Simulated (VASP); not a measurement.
# CdAg (P4/mmm) in VASP: a series of runs, part 2 of 2

VASP 6.6.1.

### Step 4. Single point, r2SCAN (strain -0.015 along x and y, +0.030 along z)

File POSCAR:

```
CdAg
1.0
    3.2800500000      0.0000000000      0.0000000000
    0.0000000000      3.2800500000      0.0000000000
    0.0000000000      0.0000000000      3.4299000000
Cd Ag
1 1
Direct
    0.5000000000      0.5000000000      0.5000000000
    0.0000000000      0.0000000000      0.0000000000
```

File INCAR.step1:

```
PREC     = Accurate       # precision mode
ENCUT    = 520            # plane-wave cutoff, eV
ISMEAR   = 0              # smearing method
SIGMA    = 0.15           # smearing width, eV
LREAL    = F              # projectors in reciprocal space
LASPH    = T              # aspherical terms in the spheres
NELM     = 60             # most SCF steps
NBANDS   = 18             # bands
GGA      = PE             # functional
ALGO     = Normal         # electronic algorithm
EDIFF    = 1E-4           # SCF threshold, eV
LWAVE    = T              # write WAVECAR
LCHARG   = F              # write CHGCAR
```

File INCAR.step2:

```
PREC     = Accurate       # precision mode
ENCUT    = 520            # plane-wave cutoff, eV
EDIFF    = 1E-7           # SCF threshold, eV
ISMEAR   = 0              # smearing method
SIGMA    = 0.15           # smearing width, eV
LREAL    = F              # projectors in reciprocal space
LASPH    = T              # aspherical terms in the spheres
NELM     = 60             # most SCF steps
ALGO     = Normal         # electronic algorithm
ISIF     = 2              # what is computed and relaxed
LWAVE    = F              # write WAVECAR
LCHARG   = T              # write CHGCAR
METAGGA  = R2SCAN         # meta-GGA
LMIXTAU  = T            
LELF     = T              # ELF
LVHAR    = T            
NBANDS   = 18             # bands
ISTART   = 1
```

File KPOINTS:

```
regular mesh
0
Gamma
  14 14 14
```

Potentials or basis: VASP PAW PBE potentials, release 64 (Cd, Ag).

Run with:

```
$ cat potpaw_PBE.64/Cd/POTCAR potpaw_PBE.64/Ag/POTCAR > POTCAR
$ cp INCAR.step1 INCAR
$ mpirun -np 1 vasp_std > vasp.out
$ cp INCAR.step2 INCAR
$ mpirun -np 1 vasp_std > vasp.out
```

OUTCAR:

```text
PREC = Accurate
   ENCUT = 520
   EDIFF = 1E-7
   ISMEAR = 0
   LREAL = F
   LASPH = T
   NELM = 60
   ISIF = 2
   METAGGA = R2SCAN
   ISTART = 1

 ion  position               nearest neighbor table
   1  0.500  0.500  0.500-   2 2.88   2 2.88   2 2.88   2 2.88   2 2.88   2 2.88   2 2.88   2 2.88

   2  0.000  0.000  0.000-   1 2.88   1 2.88   1 2.88   1 2.88   1 2.88   1 2.88   1 2.88   1 2.88

  LATTYP: Found a simple tetragonal cell.
 ALAT       =     3.2800500000
 C/A-ratio  =     1.0456852792

  Lattice vectors:

 A1 = (   3.2800500000,   0.0000000000,   0.0000000000)
 A2 = (   0.0000000000,   3.2800500000,   0.0000000000)
 A3 = (   0.0000000000,   0.0000000000,   3.4299000000)

Analysis of symmetry for initial positions (statically):
=====================================================================
 Subroutine PRICEL returns:
 Original cell was already a primitive cell.

 Routine SETGRP: Setting up the symmetry group for a
 simple tetragonal supercell.

 Subroutine GETGRP returns: Found 16 space group operations
 (whereof 16 operations were pure point group operations)
 out of a pool of 16 trial point group operations.

The static configuration has the point symmetry D_4h.

Analysis of symmetry for dynamics (positions and initial velocities):
=====================================================================
 Subroutine PRICEL returns:
 Original cell was already a primitive cell.

 Routine SETGRP: Setting up the symmetry group for a
 simple tetragonal supercell.

 Subroutine GETGRP returns: Found 16 space group operations
 (whereof 16 operations were pure point group operations)
 out of a pool of 16 trial point group operations.

[... 106 lines left out ...]
   ISIF   =      2    stress and relaxation
   ISYM   =      2    0-nonsym 1-usesym 2-fastsym
   POTIM  = 0.5000    time-step for ionic-motion
   TEBEG  =    0.0;   TEEND  =   0.0 temperature during run
   PSTRESS=    0.0 pullay stress
   NELECT =      23.0000    total number of electrons
   NUPDOWN=      -1.0000    fix difference up-down
   EMIN   =  10.00;   EMAX   =-10.00  energy-range for DOS
   EFERMI =   0.00;   METHOD = LEGACY
   ISMEAR =     0;   SIGMA  =   0.15  broadening in eV -4-tet -1-fermi 0-gaus
   EFERMI_NEDOS =   21; number of points for ismear=-14 and -15
   IALGO  =     38    algorithm
   IMIX   =      4    mixing-type and parameters
     AMIX     =   0.40;   BMIX     =  1.00
     AMIX_MAG =   1.60;   BMIX_MAG =  1.00
  volume/ion in A,a.u.               =      18.45       124.51
  Fermi-wavevector in a.u.,A,eV,Ry     =   1.398417  2.642625 26.607141  1.955570
  Thomas-Fermi vector in A             =   2.521577
   LORBIT       =      0    0 simple, 1 ext, 2 COOP (PROOUT), +10 PAW based schemes
   METAGGA = R2SCAN    functional components
   LHFCALC =     F    Hartree Fock is set to
   AEXX    =    0.0000 exact exchange contribution
   IVDW    =     0    specifies the selected vdW correction
   LEPSILON=     F    determine dielectric tensor
   LRPA    =     F    only Hartree local field effects (RPA)
 non-spin polarized calculation
 Gauss-broadening in eV      SIGMA  =   0.15
  energy-cutoff  :      520.00
  volume of cell :       36.90
 maximum number of plane-waves:      1020
   NGX = 13   NGY = 13   NGZ = 13

 number of electron      22.9999999 magnetization

 Free energy of the ion-electron system (eV)
  ---------------------------------------------------
  ext. energy  EPLUGINS =         0.00000000
  ---------------------------------------------------
  free energy    TOTEN  =       -41.57511259 eV

  energy without entropy =      -41.56997390  energy(sigma->0) =      -41.57254324

 E-fermi :   5.8527     XC(G=0): -12.6803

 val. band max:        5.8362571983   @ k =   0.3571   0.2857   0.0000
 cond. band min:       5.8942831117   @ k =   0.5000   0.2143   0.5000
 fundamental gap:      0.0580259134
 Fermi energy:         5.8526670154

 k-point     1 :       0.0000    0.0000    0.0000
  band No.  band energies     occupation
      1      -4.1334      2.00000
      2      -4.0904      2.00000
      3      -3.3967      2.00000
      4      -3.3967      2.00000
      5      -3.3249      2.00000
      6      -3.2772      2.00000
[... 481 lines left out ...]
      5      -3.4465      2.00000
      6      -0.6707      2.00000
[... 10 lines left out ...]
     17      19.1646      0.00000
     18      19.4457      0.00000

 [... further k-points ...]
[... 5 lines left out ...]
  --------------------------------------------------------------------------------------
  -------------------------------------------------------------------------------------
  Total        0.3912006      0.3912006      0.4365126      0.0000000      0.0000000      0.0000000
  in kB       16.9850864     16.9850864     18.9524338      0.0000000      0.0000000      0.0000000
  external PRESSURE =      17.6408689 kB  Pullay stress =       0.0000000 kB

 VOLUME and BASIS-vectors are now :
 -----------------------------------------------------------------------------
  energy-cutoff  :      520.00
  volume of cell :       36.90
      direct lattice vectors                 reciprocal lattice vectors
     3.280050000  0.000000000  0.000000000     0.304873401  0.000000000  0.000000000
     0.000000000  3.280050000  0.000000000     0.000000000  0.304873401  0.000000000
     0.000000000  0.000000000  3.429900000     0.000000000  0.000000000  0.291553690

 POSITION                                       TOTAL-FORCE (eV/Angst)
 -----------------------------------------------------------------------------------
      1.64003      1.64003      1.71495         0.000000      0.000000      0.000000
      0.00000      0.00000      0.00000         0.000000      0.000000      0.000000
 -----------------------------------------------------------------------------------
    total drift:                                0.000000      0.000000     -0.000000

  FREE ENERGIE OF THE ION-ELECTRON SYSTEM (eV)
  ---------------------------------------------------
  free  energy   TOTEN  =       -41.5751125874 eV

  energy  without entropy=      -41.5699739000  energy(sigma->0) =      -41.57254324
```

OSZICAR.step1:

```text
N       E                     dE             d eps       ncg     rms          rms(c)
DAV:   1     0.153302406516E+03    0.15330E+03   -0.11937E+04 10520   0.124E+03
DAV:   2    -0.752442803512E+00   -0.15405E+03   -0.14804E+03 10680   0.312E+02
DAV:   3    -0.387164124215E+01   -0.31192E+01   -0.31124E+01 11852   0.515E+01
DAV:   4    -0.388005257686E+01   -0.84113E-02   -0.84106E-02 11074   0.246E+00
DAV:   5    -0.388011544078E+01   -0.62864E-04   -0.62864E-04 11076   0.225E-01    0.645E+00
DAV:   6    -0.357564179874E+01    0.30447E+00   -0.10162E+00 10692   0.105E+01    0.432E+00
DAV:   7    -0.355816980059E+01    0.17472E-01   -0.29620E-02 10834   0.269E+00    0.260E+00
DAV:   8    -0.355394450545E+01    0.42253E-02   -0.84684E-03 10956   0.931E-01    0.260E-01
DAV:   9    -0.355387646965E+01    0.68036E-04   -0.97459E-04 10790   0.420E-01
   1 F= -.35538765E+01 E0= -.35512542E+01  d E =-.524462E-02
```

It took 6.4 min on 1 thread of AMD EPYC 9R14 (Zen 4), shared host; peak memory 0.28 GiB.

Results:

```
Free energy            : -41.5751 eV
Pressure               : 1.8 GPa
Band gap on the k mesh : zero (an odd number of electrons rules out a gap without spin polarisation)
```

Stress tensor (GPa, compression positive):
```
1.70 0.00 0.00
0.00 1.70 0.00
0.00 0.00 1.90
```

Caveat: the cell differs from its parent crystal (strain -0.015 along x and y, +0.030 along z); the PAW data sets were made with another functional, which shifts forces and pressure a little.

### Step 5. Overview

```csv
cell,gap on the mesh (eV),pressure (GPa)
"a = 3.280, b = 3.280, c = 3.380 Å, 2 atoms",none,3.2
"a = 3.330, b = 3.330, c = 3.280 Å, 2 atoms",none,3.2
"a = 3.280, b = 3.280, c = 3.430 Å, 2 atoms",none,1.8
```

Alike in all rows: task single point; level r2SCAN; potentials or basis VASP PAW PBE potentials, release 64 (Cd, Ag); no spin polarisation; k mesh 14 × 14 × 14; cutoff (eV) 520; smearing gaussian 0.15 eV.

Caveats: the PAW data sets were made with another functional, which shifts forces and pressure a little; the cell stands under pressure (at least some runs).

Total energies depend on the potentials used, so only differences within one code and one set of settings carry meaning.

The gap in the log of VASP goes by the Fermi energy; the results here count the filled bands.